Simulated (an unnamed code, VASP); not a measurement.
# CuAgOF in two plane-wave programs, part 2 of 2

One calculation is typed for both programs; each brings its own data sets and cutoff. How far apart do they land? The cell is invented: As first built, before any earlier steps moved the atoms: it takes the LiCuOF structure with some of its atoms replaced by other elements, volume scaled by an estimate. It may not be a known or stable phase. The cell comes out of the VASP series on this material, whose earlier steps may have relaxed, scaled or displaced it; both programs get it as it stands.

VASP 6.6.1 and the unnamed code.

So far: Set-up; VASP: electric field gradients, PBE.

## 3. The unnamed code: electric field gradients, PBE

Level of this step: the unnamed code beside VASP: Kohn-Sham DFT, plane waves, PBE (unnamed code).

The unnamed code runs on its default PAW (the set named soft_2) files.

The same cell, functional, mesh and smearing now go to the unnamed code, which takes its cutoff from its data sets.

File input.yaml:

```yaml
crystal:
  lattice:
    - [3.2526161501, 0.0, 0.0]
    - [0.0, 3.2526161501, 0.0]
    - [0.0, 0.0, 4.6770524075]
  atoms:
    - { symbol: Ag, position: [0.5, 0.5, 0.5] }
    - { symbol: Cu, position: [0.0, 0.0, 0.0] }
    - { symbol: F, position: [0.0, 0.0, 0.5] }
    - { symbol: O, position: [0.5, 0.5, 0.0] }
hamiltonian:
  xc: pbe
  pseudopotentials: { kind: paw }
kpoints:
  mp_grid: { grid: [7, 7, 5] }
scf:
  occupations: { method: gaussian, width: 0.05 }
  n_extra_bands: 5
output:
  forces: true
  stress: true
  eigenvalues: true
  efg: {}
```

Launch:

```
$ dft run input.yaml --threads 2 --pin off --max-ram 4608MiB --backend cpu --events-out ev --progress --plain --runs-dir out
```

Numbers of over 12 decimals in the logs are rounded to 6 here.

Output:

```text
scf.n_extra_bands = 5 over 26 filled bands (N_el = 51.0): the run solves 31 bands
Ag: output.efg is read without spin–orbit coupling, which moves field gradients at and beside such atoms by some per cent and up to a factor of two; PAW files take it under magnetization.noncollinear and magnetization.spin_orbit
Engine: dft, aarch64-unknown-linux-gnu
Pseudopotentials: kind: paw
Pseudopotential: Ag, paw, valence charge 19, recommended cutoff 420 eV (normal), Ag.paw
Pseudopotential: Cu, paw, valence charge 19, recommended cutoff 420 eV (normal), Cu.paw
Pseudopotential: F, paw, valence charge 7, recommended cutoff 420 eV (normal), F.paw
Pseudopotential: O, paw, valence charge 6, recommended cutoff 420 eV (normal), O.paw
Functional definition: PBE
  parameter kappa = 0.804
  parameter beta = 0.066725
  exchange = pbe_x(kappa = kappa, mu = beta*pi^2/3)
  correlation = pbe_c(beta = beta)
Crystal: 4 atoms, lattice volume = 49.481 Å³
Basis set: ecut = 420 eV, 999 PW (Γ), exchange–correlation on 48×48×64 points (8 copies of the dense FFT grid, shifted against one another)
Bands: 31, of which v1, the nominal top of the filled ones, is band 26 counted from 1 (25 counted from 0)
Symmetry: 16 space group operations
Space group: P4/mmm (ITA 123), of the structure as read, at distance tolerance 3.7e-5 Å
k-points: 30 of 245
Non-local potential: Ag, projectors of the file, l = 0: 3, l = 1: 2, l = 2: 2, l = 3: 1
Non-local potential: Cu, projectors of the file, l = 0: 3, l = 1: 2, l = 2: 3, l = 3: 1
Non-local potential: F, projectors of the file, l = 0: 2, l = 1: 2, l = 2: 1
Non-local potential: O, projectors of the file, l = 0: 2, l = 1: 2, l = 2: 1
PAW form: soft (Blöchl's): semilocal exchange-correlation on the pseudo side does not see the compensation charge
PAW one-centre angular grid: Ag, 590 points (default); XC on 64 Gauss nodes
PAW one-centre angular grid: Cu, 590 points (default); XC on 64 Gauss nodes
PAW one-centre angular grid: F, 110 points (default); XC on 64 Gauss nodes
PAW one-centre angular grid: O, 110 points (default); XC on 64 Gauss nodes
Initial density: superposition of atomic densities (neutral atoms: chi_scale 0, normalization atom), corrected by the library's trained network
Initial wavefunctions: pseudopotential atomic-orbital guess
Functional: x = pbe(κ = 0.804, μ = 0.219515), c = pbe(β = 0.066725)
SCF iter   1: F=—  HF=-15587.981244 eV  |F-HF|=—  |Δ(HF+E_count)|=         —  Δρ=1.30e-2  dr2=7.34e-2  ethr=1.77e-3  ⟨swp⟩=5.7  Hψ=3322  notcnv=0
preconditioner: auto → Kerker (q_TF=auto, 2.742 Å⁻¹)  [metal: Δε(μ)=0.053 eV  Ē_g=11.604 eV  σ=0.050 eV  W_gap=0.46  n_scr=20 (ndim 8)  ℏωp=31.2 eV  f_vac=0.009  D(μ)=3.25/eV (n_scr^D=36)]
SCF iter   2: F=—  HF=-15587.975851 eV  |F-HF|=—  |Δ(HF+E_count)|=   5.39e-3  Δρ=3.07e-3  dr2=4.13e-3  ethr=1.44e-4  ⟨swp⟩=1.3  Hψ=1185  notcnv=0
SCF iter   3: F=—  HF=-15587.975112 eV  |F-HF|=—  |Δ(HF+E_count)|=   7.39e-4  Δρ=1.66e-3  dr2=1.85e-3  ethr=8.10e-6  ⟨swp⟩=2.2  Hψ=1209  notcnv=0
SCF iter   4: F=—  HF=-15587.974892 eV  |F-HF|=—  |Δ(HF+E_count)|=   2.19e-4  Δρ=9.96e-4  dr2=5.14e-4  ethr=3.64e-6  ⟨swp⟩=1.0  Hψ=901  notcnv=0
SCF iter   5: F=—  HF=-15587.974844 eV  |F-HF|=—  |Δ(HF+E_count)|=   4.81e-5  Δρ=3.02e-4  dr2=6.36e-5  ethr=1.01e-6  ⟨swp⟩=1.0  Hψ=901  notcnv=0
SCF iter   6: F=—  HF=-15587.974697 eV  |F-HF|=—  |Δ(HF+E_count)|=   1.47e-4  Δρ=1.06e-4  dr2=7.67e-6  ethr=1.25e-7  ⟨swp⟩=2.1  Hψ=1338  notcnv=0
SCF iter   7: F=—  HF=-15587.974696 eV  |F-HF|=—  |Δ(HF+E_count)|=   1.04e-6  Δρ=9.15e-5  dr2=5.54e-6  ethr=1.50e-8  ⟨swp⟩=2.0  Hψ=1545  notcnv=0
SCF iter   8: F=—  HF=-15587.974695 eV  |F-HF|=—  |Δ(HF+E_count)|=   5.28e-7  Δρ=3.41e-5  dr2=8.79e-7  ethr=1.09e-8  ⟨swp⟩=1.0  Hψ=901  notcnv=0
SCF iter   9: F=—  HF=-15587.974695 eV  |F-HF|=—  |Δ(HF+E_count)|=   9.57e-9  Δρ=1.33e-5  dr2=1.41e-7  ethr=1.72e-9  ⟨swp⟩=1.0  Hψ=901  notcnv=0
SCF iter  10: F=-15587.974695 eV  HF=-15587.974695 eV  |F-HF|=2.39e-9  |Δ(HF+E_count)|=   3.91e-9  Δρ=2.12e-6  dr2=1.93e-9  ethr=1.96e-10  ⟨swp⟩=6.1  Hψ=3010  notcnv=0
SCF 1 converged in 10 iterations: F = -15587.974695 eV  dr2 = 1.93e-9
  greatest PAW one-centre occupation: 1.000 electrons in one spin orbital (limit 2), on the Cu atom at site 1 (counted from 0), in its partial waves of l = 0
SCF converged after 10 iterations
Free energy (F): -15587.974695 eV
Harris-Foulkes:  -15587.974695 eV  (|F-HF|=2.39e-9)
Internal energy: -15587.968420 eV  (E = F + TS)
E sigma→0 (E₀):  -15587.971557 eV
Entropy (-TS):   -0.006275 eV (-1.569 meV/atom)
Fermi energy:    10.882840 eV
--- Per-component energies (eV) ---
  E_band       = -750.561006
  E_kinetic    = 1202.360870
  E_local      = -7857.419509  (includes V_loc(G=0)·N_el)
  E_nonlocal   = 609.048578
  E_hartree    = 3410.912460
  E_xc         = -422.129542
  E_vxc        = -538.993315  (∫ρ·V_xc dr)
  E_paw        = -5935.818194  (= ΣΔE_a)
  E_vpaw       = -987.389704  (= ΣTr[D̂ρ^β])
  E_aug_tail   = 0.005132  (compensation charges beyond the density's cutoff)
  E_ewald      = -6594.928215
  E_smearing   = -0.006275  (= −TS)
  E_closure    = 0.000000  (closes the sum)
  Σ components = -15587.974695   (vs F -15587.974695, Δ=0.00e0)
--- Forces (eV/Å), atoms counted from 1 ---
  atom   1  Ag     0.00000000     0.00000000     0.00000000
  atom   2  Cu    -0.00000000    -0.00000000     0.00000000
  atom   3  F      0.00000000     0.00000000     0.00000000
  atom   4  O     -0.00000000    -0.00000000     0.00000000
  max |Σ_I F_I| component: 9.60e-29 eV/Å
--- Stress (GPa, compression-positive) ---
        0.429731       0.000000       0.000000
        0.000000       0.429731       0.000000
        0.000000       0.000000       0.278498
  P = ⅓ Tr σ = 0.3793 GPa (3.793 kbar)
--- PAW observables at the nuclei: V_zz in 10²¹ V/m², potentials from the cell's mean, atoms counted from 1 ---
  atom   1  Ag V_zz =    +5.743791   η = 0.0000   by run symmetry: allowed
            electrostatic potential = -7477.540433 V   contact ρ = none
  atom   2  Cu V_zz =    -7.704197   η = 0.0000   by run symmetry: allowed
            electrostatic potential = -3757.752516 V   contact ρ = none
  atom   3  F  V_zz =    -1.061172   η = 0.0000   by run symmetry: allowed
            electrostatic potential = -741.697119 V   contact ρ = none
  atom   4  O  V_zz =    +1.024833   η = 0.0000   by run symmetry: allowed
            electrostatic potential = -625.087010 V   contact ρ = none
--- Band table (eV; the first three rows and the last of 30) ---
  k-point 0: bands = [... 22 lower, 9.5585, 9.7326, 9.8291, 9.8291, 10.6129, 15.8111, 18.6565, 23.0509, ... 1 higher]
  k-point 1: bands = [... 22 lower, 9.5520, 9.8334, 9.8334, 9.9909, 11.4247, 15.5509, 19.2469, 23.0748, ... 1 higher]
  k-point 2: bands = [... 22 lower, 9.5415, 9.8195, 9.8195, 10.1339, 12.9131, 14.8341, 21.0544, 23.1207, ... 1 higher]
  k-point 29: bands = [... 22 lower, 9.8406, 9.8557, 10.3756, 10.6059, 16.0215, 17.9614, 19.2538, 19.2697, ... 1 higher]
```

Elapsed: 1.8 s, on 2 threads of Arm Neoverse V2, shared host; peak memory 0.46 GiB.

The run ends at a pressure of 0.38 GPa.

## 4. Differences

Known differences besides the PAW data sets themselves: the unnamed code adds the response of the frozen cores to the gradients, VASP leaves it out; the data sets hold 51 valence electrons in the unnamed code (default PAW (the set named soft_2) files) and 35 in VASP; the cutoff is 420 eV in the unnamed code and 520 eV in VASP. Total energies have different zeros and are not compared.

Compared:

| quantity | unnamed code | VASP | difference |
| --- | --- | --- | --- |
| pressure (GPa) | 0.38 | 0.06 | +0.31 |
| Vzz at Ag1 (V/Å²) | 57.4 | 62.5 | -5.0 |
| Vzz at Cu2 (V/Å²) | -77.0 | -87.0 | +10.0 |
| Vzz at F3 (V/Å²) | -10.6 | -11.1 | +0.5 |
| Vzz at O4 (V/Å²) | 10.2 | 11.2 | -0.9 |

The unnamed code's pressure holds a Pulay correction of 0.54 GPa; VASP's holds none.

## 5. Looking for the cause

The difference is large enough to ask for its cause, so further runs change the set-up of one program at a time, as the table lists.

| run | difference in Vzz at Cu2 (V/Å²) |
| --- | --- |
| as above | 10.0 |
| cores kept as stored, as VASP does | 13 |
| unnamed code's larger PAW set (cutoff 1300 eV) | 10 |

Wall times of the further runs, in the table's order: the unnamed code 1.3 s and the unnamed code 7.4 s, on 2 threads of Arm Neoverse V2, shared host.

## 6. VASP: single point, PBE

A single point gives forces, pressure and levels at one fixed geometry, so differences don't come from the geometry; what else differs is listed under the comparison.

File INCAR:

```
SYSTEM = CuAgOF
PREC = Accurate
ENCUT = 520
EDIFF = 1E-06
NELM = 100
ISMEAR = 0
SIGMA = 0.05
LREAL = .FALSE.
ALGO = Normal
GGA = PE
NBANDS = 49
LORBIT = 11
LWAVE = .FALSE.
LCHARG = .FALSE.
KPAR = 2
LOPTICS = .TRUE.
NEDOS = 1500
CSHIFT = 0.1
```

File POSCAR:

```
CuAgOF
1.0
    3.2526161501      0.0000000000      0.0000000000
    0.0000000000      3.2526161501      0.0000000000
    0.0000000000      0.0000000000      4.6770524075
Ag Cu F O
1 1 1 1
Direct
    0.5000000000      0.5000000000      0.5000000000
    0.0000000000      0.0000000000      0.0000000000
    0.0000000000      0.0000000000      0.5000000000
    0.5000000000      0.5000000000      0.0000000000
```

File KPOINTS:

```
Automatic mesh
0
Gamma
10 10 7
0 0 0
```

Potentials, in the order of the species: Ag, Cu, F and O (PBE family, release 64).

Launch:

```
$ mpirun -np 2 vasp_std
```

Output:

```text
[... set-up lines as in an earlier step ...]
 entering main loop
       N       E                     dE             d eps       ncg     rms          rms(c)
DAV:   1     0.276950260651E+03    0.27695E+03   -0.15123E+04 10067   0.904E+02
DAV:   2     0.615891757957E+01   -0.27079E+03   -0.23883E+03  8868   0.253E+02
DAV:   3    -0.183331706389E+02   -0.24492E+02   -0.23168E+02  9309   0.678E+01
DAV:   4    -0.188229606103E+02   -0.48979E+00   -0.48775E+00  9804   0.951E+00
[...]
DAV:  24    -0.150252415196E+02    0.40455E-04   -0.23256E-05 11864   0.359E-02    0.378E-02
DAV:  25    -0.150252308517E+02    0.10668E-04   -0.12090E-05 12387   0.238E-02    0.933E-03
DAV:  26    -0.150252300000E+02    0.85162E-06   -0.84809E-07  7088   0.696E-03
   1 F= -.15025230E+02 E0= -.15023218E+02  d E =-.402369E-02
 optical routines
 imaginary and real dielectric function
 recalculating local potential from charge density
 direction            1
 direction            2
 direction            3
```

Parts of OUTCAR (step 6):

```text
  Total        0.0962207      0.0962207     -0.0763377      0.0000000      0.0000000      0.0000000
  in kB        3.1155958      3.1155958     -2.4717904      0.0000000      0.0000000      0.0000000
  external PRESSURE =       1.2531337 kB  Pullay stress =       0.0000000 kB

  FREE ENERGIE OF THE ION-ELECTRON SYSTEM (eV)
  ---------------------------------------------------
  free  energy   TOTEN  =       -15.0252300000 eV

  energy  without entropy=      -15.0212063078  energy(sigma->0) =      -15.02321815

[... 2 parts as in an earlier step ...]

[... 2 further parts left out ...]
[key lines of the parts left out:]
E-fermi :   4.5528
```

LASPH is off, so gradient terms of the non-spherical density inside the spheres are left out; for open d or f shells this can shift gaps and moments. The intraband (Drude) part is not in this spectrum.

## 7. The unnamed code: single point, PBE

The same cell, functional, mesh and smearing now go to the unnamed code, which takes its cutoff from its data sets.

The cell comes out of the VASP series on this material, whose earlier steps may have relaxed, scaled or displaced it; both programs get it as it stands.

input.yaml, as its differences from that of step 3:

```diff
@@ -14,3 +14,3 @@
 kpoints:
-  mp_grid: { grid: [7, 7, 5] }
+  mp_grid: { grid: [10, 10, 7] }
 scf:
@@ -22,2 +22 @@
   eigenvalues: true
-  efg: {}
```

Launch:

```
$ dft run input.yaml --threads 2 --pin off --max-ram 4608MiB --backend cpu --events-out ev --progress --plain --runs-dir out
```

Output:

```text
[...]
Crystal: 4 atoms, lattice volume = 49.481 Å³
Basis set: ecut = 420 eV, 999 PW (Γ), exchange–correlation on 48×48×64 points (8 copies of the dense FFT grid, shifted against one another)
Bands: 31, of which v1, the nominal top of the filled ones, is band 26 counted from 1 (25 counted from 0)
Symmetry: 16 space group operations
[...]
k-points: 84 of 700
[...]
k-point 0: bands = [... 22 lower, 9.5505, 9.6847, 9.7928, 9.7928, 10.6071, 15.8116, 18.6548, 23.0510, ... 1 higher]
  k-point 1: bands = [... 22 lower, 9.5469, 9.7960, 9.7960, 9.8616, 11.0436, 15.6796, 18.9537, 23.0632, ... 1 higher]
  k-point 2: bands = [... 22 lower, 9.5387, 9.7955, 9.7955, 10.0199, 12.0837, 15.2886, 19.8712, 23.0936, ... 1 higher]
  k-point 83: bands = [... 22 lower, 9.7337, 9.8076, 10.2578, 10.5794, 15.9171, 18.5702, 19.1916, 19.1916, ... 1 higher]
[key lines of the parts left out:]
SCF converged after 8 iterations
Free energy (F): -15587.974884 eV
Fermi energy:    10.816044 eV
P = ⅓ Tr σ = 0.4376 GPa (4.376 kbar)
```

Elapsed: 2.6 s, on 2 threads; peak memory 0.45 GiB; 5 s of CPU time.

The run ends at a pressure of 0.44 GPa.

## 8. Side by side

What differs besides the data sets and the points named for the pairs above, as far as they apply: VASP leaves aspherical gradient terms in its spheres out (LASPH is not set), the unnamed code keeps them. Total energies have different zeros and are not compared.

The two programs side by side:

| quantity | unnamed code | VASP | difference |
| --- | --- | --- | --- |
| pressure (GPa) | 0.44 | 0.13 | +0.31 |

The unnamed code's pressure holds a Pulay correction of 0.54 GPa; VASP's holds none.

## 9. What came out

* difference in Vzz at Cu2 (electric field gradients, PBE): 10.0 V/Å²
* difference in pressure (single point, PBE): 0.31 GPa

The difference in pressure is 0.31 GPa (single point, PBE), within the 1 GPa picked in this series as the mark of a large difference. For electric field gradients, PBE: no further run halves the difference in Vzz at Cu2; only the unnamed code's side was varied. 1 further run on this material is not shown. How closely two codes agree says nothing of how well the functional describes the real material.

[Lines on the potential files, build, host, timing and source positions are cut from VASP's logs without a mark.]

[Logs are printed without paths, hosts, clocks, repeated set-up lines and the standing remarks that a program may print on its own settings, such as how far it seeks lower states.]

[Hosts, paths, dates, database ids (printed as entryN), source tags and the programs' standing remarks are cut or masked in the printed files.]
